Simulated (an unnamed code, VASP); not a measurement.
# Al3Ga13O24 (Ga1.6Al0.4O3, monoclinic beta-Ga2O3 type): VASP beside the unnamed code

Aim: how closely do two programs agree when they are given the same cell, functional and k mesh? The cell is invented: As first built, before any earlier steps moved the atoms or strained the cell (in the runner's words): 1x2x1 conventional cells of the Ga2O3 type (40 atoms: 24 O, 3 Al, 13 Ga); Ga/Al share their sites, the best of 600 random draws by like-pair counts in two shells; start lattice by linear mixing of the end members' cells; atoms moved at random by 0.02 A. It may not be a known or stable phase. Of the first pair: The structure shown is the start of the unnamed-code relaxation below; VASP solves that cell, so the two are compared at the walk's first step.

Program: the unnamed code. Level of theory: plane waves, with VASP 6.6.1 beside it; PBE. Results are calculated unless marked as measured.

## (1) Set-up

The cell holds 40 atoms: 24 O, 3 Al and 13 Ga. Its edges and angles: a = 12.130 Å, b = 6.023 Å, c = 5.763 Å, α = 90.0°, β = 103.8°, γ = 90.0°. It derives from Ga2O3 (Ga2O3 type, space group 12), repeated 1×2×1. As first built, before any earlier steps moved the atoms or strained the cell (in the runner's words): 1x2x1 conventional cells of the Ga2O3 type (40 atoms: 24 O, 3 Al, 13 Ga); Ga/Al share their sites, the best of 600 random draws by like-pair counts in two shells; start lattice by linear mixing of the end members' cells; atoms moved at random by 0.02 A.

## (2) the unnamed code: relaxation, PBE

The unnamed code runs on its default PAW (the set named soft_2) files.

The two programs are compared at the cell with which this relaxation starts, whose forces are those of its first step.

The input, input.yaml:

```yaml
crystal:
  lattice:
    - [12.1302, 0.0, 0.0]
    - [0.0, 6.02336, 0.0]
    - [-1.37676, 0.0, 5.5958]
  atoms:
    - { symbol: O, position: [0.16001, 0.00201, 0.1089] }
    - { symbol: O, position: [0.333, 0.25231, 0.89002] }
    - { symbol: O, position: [0.17784, 0.99263, 0.56033] }
    - { symbol: O, position: [0.32705, 0.24873, 0.43913] }
    - { symbol: O, position: [0.4974, 0.0016, 0.25684] }
    - { symbol: O, position: [0.00332, 0.25061, 0.7466] }
    - { symbol: O, position: [0.66539, 0.24303, 0.11583] }
    - { symbol: O, position: [0.83448, 0.00293, 0.88843] }
    - { symbol: O, position: [0.6757, 0.24892, 0.56855] }
    - { symbol: O, position: [0.82768, 0.99787, 0.42638] }
    - { symbol: O, position: [0.99688, 0.24673, 0.26013] }
    - { symbol: O, position: [0.50435, 0.99878, 0.74003] }
    - { symbol: O, position: [0.1635, 0.50489, 0.11326] }
    - { symbol: O, position: [0.33553, 0.75109, 0.89351] }
    - { symbol: O, position: [0.17368, 0.49402, 0.56916] }
    - { symbol: O, position: [0.32619, 0.74798, 0.43692] }
    - { symbol: O, position: [0.49443, 0.49642, 0.25742] }
    - { symbol: O, position: [0.00311, 0.75145, 0.74488] }
    - { symbol: O, position: [0.66782, 0.74915, 0.11017] }
    - { symbol: O, position: [0.83483, 0.50401, 0.892] }
    - { symbol: O, position: [0.67408, 0.75634, 0.56429] }
    - { symbol: O, position: [0.82647, 0.4957, 0.43062] }
    - { symbol: O, position: [0.99465, 0.7504, 0.25276] }
    - { symbol: O, position: [0.50233, 0.50258, 0.74144] }
    - { symbol: Al, position: [0.33997, 0.99893, 0.68214] }
    - { symbol: Al, position: [0.59239, 0.25482, 0.7984] }
    - { symbol: Al, position: [0.41245, 0.74352, 0.20872] }
    - { symbol: Ga, position: [0.09007, 0.00466, 0.79238] }
    - { symbol: Ga, position: [0.41115, 0.25603, 0.20772] }
    - { symbol: Ga, position: [0.15918, 0.24961, 0.31608] }
    - { symbol: Ga, position: [0.90955, 0.9963, 0.20783] }
    - { symbol: Ga, position: [0.66197, 0.00152, 0.31811] }
    - { symbol: Ga, position: [0.84347, 0.25037, 0.68599] }
    - { symbol: Ga, position: [0.08952, 0.50101, 0.79666] }
    - { symbol: Ga, position: [0.15769, 0.74928, 0.31806] }
    - { symbol: Ga, position: [0.34055, 0.50271, 0.68758] }
    - { symbol: Ga, position: [0.5904, 0.75321, 0.79707] }
    - { symbol: Ga, position: [0.90972, 0.50058, 0.20708] }
    - { symbol: Ga, position: [0.65993, 0.50171, 0.31684] }
    - { symbol: Ga, position: [0.84064, 0.75514, 0.6859] }
kpoints:
  mp_grid: { grid: [2, 3, 3], shift: [0.5, 0.0, 0.0] }
hamiltonian:
  xc: pbe
scf:
  occupations: { method: fixed }
output:
  forces: true
  stress: true
relax:
  f_tol: 0.02
  max_steps: 45
  cell: { stress_tol: 0.1 }
```

Command:

```console
> dft run input.yaml --threads 8 --pin off --max-ram 15360MiB --backend cpu --events-out ev --progress --plain --runs-dir out
```

Numbers of over 12 decimals in the logs are rounded to 6 here.

The program printed:

```text
The last accepted step is kept in <dir> (removed where the run ends without a failure and the disk answers)
Engine: dft, x86_64-unknown-linux-gnu
Pseudopotentials: kind: paw
Pseudopotential: O, paw, valence charge 6, recommended cutoff 420 eV (normal), O.paw
Pseudopotential: Al, paw, valence charge 3, recommended cutoff 420 eV (normal), Al.paw
Pseudopotential: Ga, paw, valence charge 13, recommended cutoff 420 eV (normal), Ga.paw
Functional definition: PBE
  parameter kappa = 0.804
  parameter beta = 0.066725
  exchange = pbe_x(kappa = kappa, mu = beta*pi^2/3)
  correlation = pbe_c(beta = beta)
Crystal: 40 atoms, lattice volume = 408.855 Å³
Basis set: ecut = 420 eV, 7993 PW (Γ), exchange–correlation on 180×90×80 points (8 copies of the dense FFT grid, shifted against one another)
Bands: 201, of which v1, the nominal top of the filled ones, is band 161 counted from 1 (160 counted from 0)
Symmetry: 1 space group operations
Space group: P1 (ITA 1), of the structure as read, at distance tolerance 7.4e-5 Å
k-points: 9 of 18 (time reversal used)
Non-local potential: O, projectors of the file, l = 0: 2, l = 1: 2, l = 2: 1
Non-local potential: Al, projectors of the file, l = 0: 2, l = 1: 2, l = 2: 1
Non-local potential: Ga, projectors of the file, l = 0: 2, l = 1: 2, l = 2: 3, l = 3: 1
PAW form: soft (Blöchl's): semilocal exchange-correlation on the pseudo side does not see the compensation charge
PAW one-centre angular grid: O, 110 points (default); XC on 64 Gauss nodes
PAW one-centre angular grid: Al, 110 points (default); XC on 64 Gauss nodes
PAW one-centre angular grid: Ga, 590 points (default); XC on 64 Gauss nodes
Initial density: superposition of atomic densities (neutral atoms: chi_scale 0, normalization atom), corrected by the library's trained network
Initial wavefunctions: pseudopotential atomic-orbital guess
Functional: x = pbe(κ = 0.804, μ = 0.219515), c = pbe(β = 0.066725)
SCF iter   1: F=—  HF=-64430.659587 eV  |F-HF|=—  |Δ(HF+E_count)|=         —  Δρ=1.33e-3  dr2=1.33e-2  ethr=1.77e-3  ⟨swp⟩=5.0  Hψ=5246  notcnv=0  defer=342
preconditioner: auto → Resta (q_TF=auto, 2.622 Å⁻¹)  ε∞=4.4  [insulator: Δε(μ)=3.047 eV  Ē_g=17.791 eV  n_scr=122 (ndim 8)  ℏωp=33.0 eV  f_vac=0.005  ε∞_Penn≈4.4]
SCF iter   2: F=—  HF=-64430.659900 eV  |F-HF|=—  |Δ(HF+E_count)|=   3.14e-4  Δρ=7.22e-4  dr2=4.02e-3  ethr=4.12e-6  ⟨swp⟩=2.0  Hψ=3402  notcnv=0  defer=342
SCF iter   3: F=—  HF=-64430.660753 eV  |F-HF|=—  |Δ(HF+E_count)|=   8.53e-4  Δρ=4.03e-4  dr2=7.00e-4  ethr=1.25e-6  ⟨swp⟩=2.2  Hψ=2587  notcnv=0  defer=342
SCF iter   4: F=—  HF=-64430.660576 eV  |F-HF|=—  |Δ(HF+E_count)|=   1.77e-4  Δρ=1.14e-4  dr2=4.48e-5  ethr=2.17e-7  ⟨swp⟩=2.0  Hψ=2831  notcnv=0  defer=339
SCF iter   5: F=—  HF=-64430.660370 eV  |F-HF|=—  |Δ(HF+E_count)|=   2.06e-4  Δρ=6.63e-5  dr2=1.35e-5  ethr=1.39e-8  ⟨swp⟩=2.0  Hψ=3087  notcnv=0  defer=305
SCF iter   6: F=—  HF=-64430.660367 eV  |F-HF|=—  |Δ(HF+E_count)|=   2.17e-6  Δρ=1.66e-5  dr2=1.08e-6  ethr=4.19e-9  ⟨swp⟩=2.0  Hψ=2924  notcnv=0  defer=305
SCF iter   7: F=—  HF=-64430.660368 eV  |F-HF|=—  |Δ(HF+E_count)|=   1.87e-7  Δρ=6.76e-6  dr2=1.75e-7  ethr=3.36e-10  ⟨swp⟩=2.0  Hψ=2812  notcnv=0  defer=305
SCF iter   8: F=-64430.660368 eV  HF=-64430.660368 eV  |F-HF|=4.34e-8  |Δ(HF+E_count)|=   6.35e-8  Δρ=4.24e-6  dr2=5.41e-8  ethr=3.11e-11  ⟨swp⟩=4.0  Hψ=5976  notcnv=0
SCF 1 converged in 8 iterations: F = -64430.660368 eV  dr2 = 5.41e-8
  greatest PAW one-centre occupation: 0.998 electrons in one spin orbital (limit 2), on the Ga atom at site 31 (counted from 0), in its partial waves of l = 2
relax step   1: F+E_penalty+E_count = -64430.66036766 eV  Δ(F+E_penalty+E_count) = +0.000e0 eV  max|allowed force component| = 2.325e0 eV/Å  Δτ_max = 0.0000 Å  P = +10.131 GPa  Ω = 408.855 Å³  (8 SCF iters, dr2 threshold 1.00e-7 eV, accepted)
Crystal: 40 atoms, lattice volume = 420.726 Å³
Basis set: ecut = 420 eV, 8225 PW (Γ), exchange–correlation on 180×90×80 points (8 copies of the dense FFT grid, shifted against one another)
Initial density: handed on by an earlier stage of this run
Initial wavefunctions: those handed on with the density
iter 1 solved again at ethr=8.67e-5 eV; its pass at ethr=3.10e-3 eV (dr2=2.79e-1 eV) is discarded
SCF iter   1: F=—  HF=-64431.888056 eV  |F-HF|=—  |Δ(HF+E_count)|=         —  Δρ=1.12e-2  dr2=2.79e-1  ethr=8.67e-5  ⟨swp⟩=1.2  Hψ=7189  notcnv=0  defer=342
preconditioner: auto → Resta (q_TF=auto, 2.609 Å⁻¹)  ε∞=4.4  [insulator: Δε(μ)=2.793 eV  Ē_g=17.515 eV  n_scr=126 (ndim 8)  ℏωp=32.5 eV  f_vac=0.011  ε∞_Penn≈4.4]
SCF iter   2: F=—  HF=-64431.822774 eV  |F-HF|=—  |Δ(HF+E_count)|=   6.53e-2  Δρ=5.00e-3  dr2=5.02e-2  ethr=8.67e-5  ⟨swp⟩=2.2  Hψ=2439  notcnv=0  defer=342
SCF iter   3: F=—  HF=-64431.816549 eV  |F-HF|=—  |Δ(HF+E_count)|=   6.22e-3  Δρ=1.43e-3  dr2=6.75e-3  ethr=1.56e-5  ⟨swp⟩=2.0  Hψ=2669  notcnv=0  defer=342
[...]
iter 1 solved again at ethr=3.11e-8 eV; its pass at ethr=3.10e-3 eV (dr2=1.00e-4 eV) is discarded
SCF iter   1: F=—  HF=-64432.293933 eV  |F-HF|=—  |Δ(HF+E_count)|=         —  Δρ=2.00e-4  dr2=4.22e-6  ethr=3.11e-8  ⟨swp⟩=3.3  Hψ=10015  notcnv=0  defer=342
[...]
SCF converged after 5 iterations
Free energy (F): -64432.296441 eV
Harris-Foulkes:  -64432.296441 eV  (|F-HF|=4.79e-9)
Internal energy: -64432.296441 eV  (E = F + TS)
E sigma→0 (E₀):  -64432.296441 eV
Fermi energy:    7.353937 eV
--- Per-component energies (eV) ---
  E_band       = -496.879420
  E_kinetic    = 5799.652914
  E_local      = -33961.066439  (includes V_loc(G=0)·N_el)
  E_nonlocal   = 6811.090127
  E_hartree    = 15180.110736
  E_xc         = -2766.285576
  E_vxc        = -3078.135317  (∫ρ·V_xc dr)
  E_paw        = -31179.435295  (= ΣΔE_a)
  E_vpaw       = -6428.702099  (= ΣTr[D̂ρ^β])
  E_aug_tail   = 0.058071  (compensation charges beyond the density's cutoff)
  E_ewald      = -24316.420979
  E_smearing   = -0.000000  (= −TS)
  E_closure    = -0.000000  (closes the sum)
  Σ components = -64432.296441   (vs F -64432.296441, Δ=0.00e0)
--- Forces (eV/Å), atoms counted from 1 ---
  atom   1  O      0.00032144     0.00155748    -0.00021658
  atom   2  O      0.00112437    -0.00379735     0.00055003
  atom   3  O     -0.00277875     0.00034499     0.00144006
  atom   4  O      0.00381426    -0.00670189     0.00480036
  atom   5  O     -0.00268013    -0.00500923     0.00276596
  atom   6  O      0.00079333     0.00069002    -0.00002977
  atom   7  O      0.00363027    -0.00012388     0.00123614
  atom   8  O     -0.00340368    -0.00227091     0.00231498
  atom   9  O     -0.00189021    -0.00133698    -0.00153182
  atom  10  O      0.00284832     0.00006496    -0.00003433
  atom  11  O     -0.00158210    -0.00015628    -0.00076284
  atom  12  O     -0.00043308     0.00488741    -0.00586994
  atom  13  O      0.00214913    -0.00212340     0.00021815
  atom  14  O     -0.00291359     0.00497067    -0.00385051
  atom  15  O     -0.00319816     0.00091585    -0.00120324
  atom  16  O      0.00342825     0.00634350     0.00390892
  atom  17  O     -0.00423646     0.00495488    -0.00188352
  atom  18  O     -0.00023425    -0.00027693    -0.00028622
  atom  19  O     -0.00000557     0.00119315    -0.00184226
  atom  20  O     -0.00068668     0.00182772     0.00144447
  atom  21  O     -0.00207429     0.00105221     0.00071858
  atom  22  O      0.00295613     0.00005415    -0.00026089
  atom  23  O     -0.00233365     0.00001796    -0.00092754
  atom  24  O      0.00480507    -0.00560263     0.00170985
[...]
atom  33  Ga    -0.00721109     0.00092422    -0.00702768
  atom  34  Ga     0.00353319    -0.00147032    -0.00352301
  atom  35  Ga     0.01367931     0.00405196     0.00637137
  atom  36  Ga    -0.00151375     0.00036224    -0.00419437
  atom  37  Ga    -0.00335867     0.00327044    -0.00331218
  atom  38  Ga     0.00343134     0.00118054     0.00273765
  atom  39  Ga     0.00048262    -0.00235845     0.00464662
  atom  40  Ga    -0.00414294    -0.00016594    -0.00579042
  max |Σ_I F_I| component: 2.83e-5 eV/Å
--- Stress (GPa, compression-positive) ---
       -0.048936      -0.000770      -0.010076
       -0.000772      -0.060621       0.000200
       -0.010077       0.000200      -0.012682
  P = ⅓ Tr σ = -0.0407 GPa (-0.407 kbar)
--- Relaxed structure (7 steps of the walk, 7 accepted, 2 SCFs on fresh bases) ---
  F+E_penalty+E_count = -64432.29644061 eV   max|allowed force component| = 1.368e-2 eV/Å   (the final SCF, on the basis selected at the relaxed cell)
  cell:  # Å, volume = 428.9882 Å³
    - [12.372413, -7.891630990579169e-5, 0.027911]
    - [-3.918660404891506e-5, 6.116865, -0.00137194]
    - [-1.391375, -0.00126559, 5.665282]
  atoms:
    - { symbol: O, position: [0.165936, -0.000209444, 0.111148] }
    - { symbol: O, position: [0.338159, 0.240804, 0.887217] }
    - { symbol: O, position: [0.180514, 0.997418, 0.572629] }
    - { symbol: O, position: [0.328740, 0.242035, 0.442233] }
    - { symbol: O, position: [0.492948, -0.00853898, 0.256389] }
    - { symbol: O, position: [0.00428276, 0.249794, 0.744517] }
    - { symbol: O, position: [0.655184, 0.249993, 0.099376] }
    - { symbol: O, position: [0.835031, 0.000669909, 0.892767] }
    - { symbol: O, position: [0.668392, 0.249816, 0.569670] }
    - { symbol: O, position: [0.824668, 1.002576, 0.434918] }
    - { symbol: O, position: [0.998755, 0.250468, 0.260181] }
    - { symbol: O, position: [0.502530, 1.009258, 0.742651] }
    - { symbol: O, position: [0.168911, 0.500841, 0.111511] }
    - { symbol: O, position: [0.344612, 0.759853, 0.894945] }
    - { symbol: O, position: [0.177106, 0.502425, 0.568625] }
    - { symbol: O, position: [0.332085, 0.759154, 0.435749] }
    - { symbol: O, position: [0.489744, 0.508873, 0.252050] }
    - { symbol: O, position: [0.00364579, 0.750466, 0.744148] }
    - { symbol: O, position: [0.662500, 0.750250, 0.107052] }
    - { symbol: O, position: [0.835605, 0.499634, 0.892972] }
    - { symbol: O, position: [0.671878, 0.750209, 0.563212] }
    - { symbol: O, position: [0.824073, 0.497717, 0.434957] }
    - { symbol: O, position: [0.998122, 0.750005, 0.259810] }
    - { symbol: O, position: [0.506512, 0.492008, 0.743670] }
    - { symbol: Al, position: [0.344333, 0.999243, 0.684134] }
    - { symbol: Al, position: [0.587328, 0.248659, 0.792918] }
    - { symbol: Al, position: [0.408758, 0.752652, 0.203936] }
    - { symbol: Ga, position: [0.091959, -2.715673854098452e-5, 0.795578] }
    - { symbol: Ga, position: [0.409587, 0.247955, 0.204467] }
    - { symbol: Ga, position: [0.162001, 0.249716, 0.318312] }
    - { symbol: Ga, position: [0.911087, 1.000392, 0.207129] }
    - { symbol: Ga, position: [0.655376, 0.00102818, 0.312026] }
    - { symbol: Ga, position: [0.839453, 0.250149, 0.685078] }
    - { symbol: Ga, position: [0.090783, 0.500345, 0.797651] }
    - { symbol: Ga, position: [0.162255, 0.751009, 0.319570] }
    - { symbol: Ga, position: [0.344630, 0.500959, 0.693053] }
    - { symbol: Ga, position: [0.586438, 0.752446, 0.792588] }
    - { symbol: Ga, position: [0.910644, 0.500033, 0.207980] }
    - { symbol: Ga, position: [0.654063, 0.499460, 0.311207] }
    - { symbol: Ga, position: [0.839743, 0.750038, 0.686135] }
```

It took 97 s on 8 threads of Intel Xeon at 2.70GHz, shared host; peak memory 3.1 GiB.

[end of part 1 of 2]

[Lines on the potential files, build, host, timing and source positions are cut from VASP's logs without a mark.]

[Logs are printed without paths, hosts, clocks, repeated set-up lines and the standing remarks that a program may print on its own settings, such as how far it seeks lower states.]

[Hosts, paths, dates, database ids (printed as entryN), source tags and the programs' standing remarks are cut or masked in the printed files.]

[VASP runs that did not converge can be left out without a line of their own.]
